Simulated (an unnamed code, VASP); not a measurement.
## TaC (Tantalcarbide) in two plane-wave programs

Aim: how closely do two programs agree when they are given the same cell, functional and k mesh? The cell is taken from a series of runs on this material, whose earlier steps may have relaxed, scaled, displaced or heated it; both programs get it as it stands.

Calculated with the unnamed code; plane waves, with VASP 6.6.1 beside it; PBEsol.

### Step 1. Set-up

The structure is cubic, space group Fm-3m (No. 225). Conventional cell: a = 4.449 Å, b = 4.449 Å, c = 4.449 Å, α = 90.00°, β = 90.00°, γ = 90.00°. Nearest to Ta lie 6 C at 2.22 Å. Nearest to C lie 6 Ta at 2.22 Å. Farther neighbours are not listed.

Structure file:

```cif
data_structure
_symmetry_space_group_name_H-M 'Fm-3m'
_symmetry_Int_Tables_number 225
_cell_length_a 4.4489
_cell_length_b 4.4489
_cell_length_c 4.4489
_cell_angle_alpha 90.000
_cell_angle_beta 90.000
_cell_angle_gamma 90.000
_cell_volume 88.06
loop_
_atom_site_label
_atom_site_type_symbol
_atom_site_symmetry_multiplicity
_atom_site_Wyckoff_symbol
_atom_site_fract_x
_atom_site_fract_y
_atom_site_fract_z
_atom_site_occupancy
Ta1 Ta 4 a 0.00000 0.00000 0.00000 1
C1 C 4 b 0.50000 0.00000 0.00000 1
```

### Step 2. VASP: elastic constants, PBEsol

Elastic constants are differences of stresses under small strains, so they test the stress and the mesh.

Lines of VASP's logs that name or quote its potential files are left out.

File INCAR:

```
SYSTEM = TaC
PREC = Accurate
ENCUT = 600
EDIFF = 1E-08
NELM = 120
ISMEAR = 1
SIGMA = 0.25
LREAL = .FALSE.
ALGO = Normal
GGA = PS
NBANDS = 13
LASPH = .TRUE.
LORBIT = 11
LWAVE = .FALSE.
LCHARG = .FALSE.
ISIF = 3
IBRION = 6
NFREE = 2
POTIM = 0.015
NSW = 1
GGA_COMPAT = .FALSE.
KPAR = 2
```

File POSCAR:

```
TaC
1.0
    0.0000000000      2.2244626122      2.2244626122
    2.2244626122      0.0000000000      2.2244626122
    2.2244626122      2.2244626122      0.0000000000
Ta C
1 1
Direct
    0.0000000000      0.0000000000      0.0000000000
    0.5000000000      0.5000000000      0.5000000000
```

File KPOINTS:

```
Automatic mesh
0
Gamma
20 20 20
0 0 0
```

PAW data sets: Ta_pv and C (PBE family, release 64).

The run is started by

```sh
$ mpirun -np 2 vasp_std
```

Numbers of over 12 decimals in the logs are rounded to 6 here.

What it wrote:

```text
[banner, memory and clock lines left out]
running    2 mpi-ranks, on    1 nodes
 distrk:  each k-point on    1 cores,    2 groups
 distr:  one band on    1 cores,    1 groups

 POSCAR found type information on POSCAR TaC
 POSCAR found :  2 types and       2 ions
|                                                                             |
|               ----> ADVICE to this user running VASP <----                  |
|                                                                             |
|     You enforced a specific xc type in the INCAR file but a different       |
|     [... a line on the potential file left out ...]
|     I HOPE YOU KNOW WHAT YOU ARE DOING!                                     |
|                                                                             |

 LDA part: xc-table for (Slater+PW92), standard interpolation
 POSCAR, INCAR and KPOINTS ok, starting setup
 FFT: planning ... GRIDC
 FFT: planning ... GRID_SOFT
 FFT: planning ... GRID
 WAVECAR not read
 entering main loop
       N       E                     dE             d eps       ncg     rms          rms(c)
DAV:   1     0.859501124004E+02    0.85950E+02   -0.86568E+03  6656   0.126E+03
DAV:   2    -0.237057479242E+02   -0.10966E+03   -0.10472E+03  8114   0.316E+02
DAV:   3    -0.267514330595E+02   -0.30457E+01   -0.30060E+01  8071   0.466E+01
DAV:   4    -0.267748242739E+02   -0.23391E-01   -0.23367E-01  7394   0.437E+00
DAV:   5    -0.267749741298E+02   -0.14986E-03   -0.14985E-03  8149   0.327E-01    0.249E+01
DAV:   6    -0.235992154594E+02    0.31758E+01   -0.83738E+00  7734   0.260E+01    0.937E+00
DAV:   7    -0.235570669922E+02    0.42148E-01   -0.39454E-01  7711   0.496E+00    0.602E+00
DAV:   8    -0.235281063485E+02    0.28961E-01   -0.10647E-01  7876   0.246E+00    0.110E+00
DAV:   9    -0.235232024519E+02    0.49039E-02   -0.13875E-02  7736   0.747E-01    0.123E-01
DAV:  10    -0.235231598255E+02    0.42626E-04   -0.77127E-04  8355   0.337E-01    0.426E-02
DAV:  11    -0.235231148006E+02    0.45025E-04   -0.77894E-05  7856   0.865E-02    0.100E-02
DAV:  12    -0.235231146361E+02    0.16445E-06   -0.11494E-05  7981   0.288E-02    0.408E-03
DAV:  13    -0.235231141534E+02    0.48268E-06   -0.37021E-07  8081   0.566E-03    0.354E-03
DAV:  14    -0.235231141344E+02    0.18982E-07   -0.97763E-08  8011   0.238E-03    0.418E-04
DAV:  15    -0.235231141389E+02   -0.44015E-08   -0.34410E-09  3628   0.499E-04
   1 F= -.23523114E+02 E0= -.23523169E+02  d E =0.163283E-03
[... from here on, the cycles between the ionic steps are left out ...]
   2 F= -.23509189E+02 E0= -.23509418E+02  d E =0.688564E-03
   8 F= -.23520265E+02 E0= -.23520288E+02  d E =0.706374E-04
   9 F= -.23520265E+02 E0= -.23520288E+02  d E =0.706113E-04
  10 F= -.23520265E+02 E0= -.23520288E+02  d E =0.706179E-04
  11 F= -.23520265E+02 E0= -.23520288E+02  d E =0.706639E-04
  12 F= -.23520265E+02 E0= -.23520288E+02  d E =0.706265E-04
  13 F= -.23520265E+02 E0= -.23520288E+02  d E =0.706551E-04
  14 F= -.23521674E+02 E0= -.23521732E+02  d E =0.174036E-03
  15 F= -.23521674E+02 E0= -.23521732E+02  d E =0.174047E-03
  16 F= -.23521673E+02 E0= -.23521731E+02  d E =0.174027E-03
 Finite differences progress:
  Degree of freedom:   8/  8
  Displacement:        1/  2
  Total:              15/ 16
 bond charge predicted
       N       E                     dE             d eps       ncg     rms          rms(c)
DAV:   1    -0.235232265694E+02   -0.15538E-02   -0.14504E+00 16821   0.801E+00    0.215E-01
DAV:   2    -0.235221408454E+02    0.10857E-02   -0.80828E-03 20201   0.728E-01    0.110E-01
DAV:   3    -0.235216612562E+02    0.47959E-03   -0.12833E-03 18793   0.296E-01    0.227E-02
DAV:   4    -0.235216739034E+02   -0.12647E-04   -0.17106E-04 19796   0.982E-02    0.169E-02
DAV:   5    -0.235216728474E+02    0.10559E-05   -0.30194E-06 20021   0.185E-02    0.406E-03
DAV:   6    -0.235216727752E+02    0.72205E-07   -0.28049E-07 19664   0.559E-03    0.126E-03
DAV:   7    -0.235216727741E+02    0.11387E-08   -0.46112E-08 19036   0.182E-03
  17 F= -.23521673E+02 E0= -.23521731E+02  d E =0.173999E-03
 Finite differences progress:
  Degree of freedom:   8/  8
  Displacement:        2/  2
  Total:              16/ 16
```

Hardware: 2 MPI ranks of Intel Xeon Platinum 8488C (Sapphire Rapids), shared host.

From OUTCAR (step 2):

```text
ion  position               nearest neighbor table
   1  0.000  0.000  0.000-   2 2.22   2 2.22   2 2.22   2 2.22   2 2.22   2 2.22
   2  0.500  0.500  0.500-   1 2.22   1 2.22   1 2.22   1 2.22   1 2.22   1 2.22

  LATTYP: Found a face centered cubic cell.
 ALAT       =     4.4489252244

 Subroutine GETGRP returns: Found 48 space group operations
 (whereof 48 operations were pure point group operations)

The static configuration has the point symmetry O_h .

 Found    256 irreducible k-points:

   k-points           NKPTS =    256   k-points in BZ     NKDIM =    256   number of bands    NBANDS=     13

   dimension x,y,z NGX =    28 NGY =   28 NGZ =   28
   dimension x,y,z NGXF=    56 NGYF=   56 NGZF=   56

   ENCUT  =  600.0 eV  44.10 Ry    6.64 a.u.   6.28  6.28  6.28*2*pi/ulx,y,z

   NELECT =      15.0000    total number of electrons

 k-points in reciprocal lattice and weights: Automatic mesh
   0.00000000  0.00000000  0.00000000       0.000
   0.05000000  0.00000000  0.00000000       0.001
   0.10000000  0.00000000  0.00000000       0.001
   0.15000000  0.00000000  0.00000000       0.001
   0.20000000  0.00000000  0.00000000       0.001
   0.25000000  0.00000000  0.00000000       0.001
   0.30000000  0.00000000  0.00000000       0.001
   0.35000000  0.00000000  0.00000000       0.001
   0.40000000  0.00000000  0.00000000       0.001
[...]
-0.30000000  0.50000000  0.20000000       0.002
  -0.25000000  0.50000000  0.25000000       0.001

 average (electrostatic) potential at core
       1 -34.9554       2 -46.8825

 E-fermi :   8.2986

 k-point     1 :       0.0000    0.0000    0.0000
  band No.  band energies     occupation
    ...
      6       6.9051      2.00000
      7       6.9174      2.00000
      8       7.8221      2.02140
      9       7.8546      2.03075
     10       7.8546      2.03075
     11       8.9274     -0.00216
     12       8.9489     -0.00146
     13      14.9386      0.00000

 k-point     2 :       0.0500    0.0000    0.0000
  band No.  band energies     occupation
    ...
      6       6.7780      2.00000
      7       6.7939      2.00000
      8       7.4908      2.00005
      9       7.5050      2.00007
     10       8.0987      1.97982
     11       9.5461     -0.00000
     12       9.5577     -0.00000
     13      15.0790      0.00000

 k-point     3 :       0.1000    0.0000    0.0000
  band No.  band energies     occupation
    ...
      5       5.7252      2.00000
      6       6.1823      2.00000
      7       6.1923      2.00000
      8       7.4743      2.00003
      9       7.4797      2.00004
     10       8.4505      0.15298
     11      10.5889     -0.00000
     12      10.5958     -0.00000
     13      15.4636      0.00000

  Total       -0.1747318     -0.1898531     -0.1898531      0.0000000     -0.0000000     -0.0000000
  in kB      -12.7167813    -13.8172958    -13.8172958      0.0000000     -0.0000000     -0.0000000
  external PRESSURE =     -13.4504576 kB  Pullay stress =       0.0000000 kB

  energy-cutoff  :      600.00
  volume of cell :       22.01
      direct lattice vectors                 reciprocal lattice vectors
     0.000000000  2.224462612  2.224462612    -0.224773389  0.224773389  0.224773389
     2.224462612  0.000000000  2.224462612     0.224773389 -0.224773389  0.224773389
     2.224462612  2.224462612  0.000000000     0.224773389  0.224773389 -0.224773389

 POSITION                                       TOTAL-FORCE (eV/Angst)
 -----------------------------------------------------------------------------------
      0.00000      0.00000      0.00000        -0.192053      0.000000      0.000000
      2.20946      2.22446      2.22446         0.192053      0.000000      0.000000
 -----------------------------------------------------------------------------------
    total drift:                               -0.000045      0.000000      0.000000

  FREE ENERGIE OF THE ION-ELECTRON SYSTEM (eV)
  ---------------------------------------------------
  free  energy   TOTEN  =       -23.5216727741 eV

  energy  without entropy=      -23.5218467730  energy(sigma->0) =      -23.52173077

  SYMMETRIZED ELASTIC MODULI (kBar)
 Direction    XX          YY          ZZ          XY          YZ          ZX
 --------------------------------------------------------------------------------
 XX        7627.5862   1299.8740   1299.8740      0.0000      0.0000      0.0000
 YY        1299.8740   7627.5862   1299.8740     -0.0000      0.0000     -0.0000
 ZZ        1299.8740   1299.8740   7627.5862     -0.0000     -0.0000     -0.0000
 XY           0.0000     -0.0000     -0.0000   1843.2289      0.0000      0.0000
 YZ           0.0000      0.0000     -0.0000      0.0000   1843.2289      0.0000
 ZX           0.0000     -0.0000     -0.0000      0.0000      0.0000   1843.2289
 --------------------------------------------------------------------------------

 Eigenvectors and eigenvalues of the dynamical matrix
 ----------------------------------------------------

   1 f  =   16.668531 THz   104.731470 2PiTHz  556.002350 cm-1    68.935475 meV
             X         Y         Z           dx          dy          dz
      0.000000  0.000000  0.000000     0.000000    0.249492    0.000000
      2.224463  2.224463  2.224463     0.000000   -0.968377    0.000000

   2 f  =   16.668531 THz   104.731470 2PiTHz  556.002350 cm-1    68.935475 meV
             X         Y         Z           dx          dy          dz
      0.000000  0.000000  0.000000    -0.249492    0.000000    0.000000
      2.224463  2.224463  2.224463     0.968377    0.000000    0.000000

   3 f  =   16.668531 THz   104.731470 2PiTHz  556.002350 cm-1    68.935475 meV
             X         Y         Z           dx          dy          dz
      0.000000  0.000000  0.000000     0.000000    0.000000   -0.249492
      2.224463  2.224463  2.224463     0.000000    0.000000    0.968377

   4 f/i=    0.000008 THz     0.000049 2PiTHz    0.000262 cm-1     0.000032 meV
             X         Y         Z           dx          dy          dz
      0.000000  0.000000  0.000000     0.968377    0.000000    0.000000
      2.224463  2.224463  2.224463     0.249492    0.000000    0.000000

   5 f/i=    0.000008 THz     0.000049 2PiTHz    0.000262 cm-1     0.000032 meV
             X         Y         Z           dx          dy          dz
      0.000000  0.000000  0.000000     0.000000    0.000000    0.968377
      2.224463  2.224463  2.224463     0.000000    0.000000    0.249492

   6 f/i=    0.000008 THz     0.000049 2PiTHz    0.000262 cm-1     0.000032 meV
             X         Y         Z           dx          dy          dz
      0.000000  0.000000  0.000000     0.000000   -0.968377    0.000000
      2.224463  2.224463  2.224463     0.000000   -0.249492    0.000000

 ELASTIC MODULI CONTR FROM IONIC RELAXATION (kBar)
 Direction    XX          YY          ZZ          XY          YZ          ZX
 --------------------------------------------------------------------------------
 XX           0.0000      0.0000      0.0000      0.0000      0.0000      0.0000
 YY           0.0000      0.0000      0.0000      0.0000      0.0000      0.0000
 ZZ           0.0000      0.0000      0.0000      0.0000      0.0000      0.0000
 XY           0.0000      0.0000      0.0000      0.0000      0.0000      0.0000
 YZ           0.0000      0.0000      0.0000      0.0000      0.0000      0.0000
 ZX           0.0000      0.0000      0.0000      0.0000      0.0000      0.0000
 --------------------------------------------------------------------------------

 TOTAL ELASTIC MODULI (kBar)
 Direction    XX          YY          ZZ          XY          YZ          ZX
 --------------------------------------------------------------------------------
 XX        7627.5862   1299.8740   1299.8740      0.0000      0.0000      0.0000
 YY        1299.8740   7627.5862   1299.8740     -0.0000      0.0000     -0.0000
 ZZ        1299.8740   1299.8740   7627.5862     -0.0000     -0.0000     -0.0000
 XY           0.0000     -0.0000     -0.0000   1843.2289      0.0000      0.0000
 YZ           0.0000      0.0000     -0.0000      0.0000   1843.2289      0.0000
 ZX           0.0000     -0.0000     -0.0000      0.0000      0.0000   1843.2289
 --------------------------------------------------------------------------------

 total charge
# of ion       s       p       d       tot
------------------------------------------
    1        0.302   6.277   2.406   8.986
    2        0.858   1.576   0.000   2.434
--------------------------------------------------
tot          1.161   7.853   2.406  11.420

[... 3 further parts left out ...]
```

CONTCAR:

```
TaC
   1.00000000000000
     0.0000000000000000    2.2244626122000000    2.2244626122000000
     2.2244626122000000    0.0000000000000000    2.2244626122000000
     2.2244626122000000    2.2244626122000000    0.0000000000000000
  Ta              C
     1     1
Direct
     0.0000000000000000    0.0000000000000000    0.0000000000000000
     0.5033716008346765    0.4966283991653236    0.4966283991653235
```

The last energy, forces, stress and levels in OUTCAR belong to the last displaced cell, not to the cell of POSCAR.

Levels, forces or a CONTCAR printed for this step are those of its last displaced cell, not of the structure at rest.

(Continued in part 2 of 2.)

[Lines on the potential files, build, host, timing and source positions are cut from VASP's logs without a mark.]

[Logs are printed without paths, hosts, clocks, repeated set-up lines and the standing remarks that a program may print on its own settings, such as how far it seeks lower states.]

[Hosts, paths, dates, database ids (printed as entryN), source tags and the programs' standing remarks are cut or masked in the printed files.]

[VASP runs that did not converge can be left out without a line of their own.]
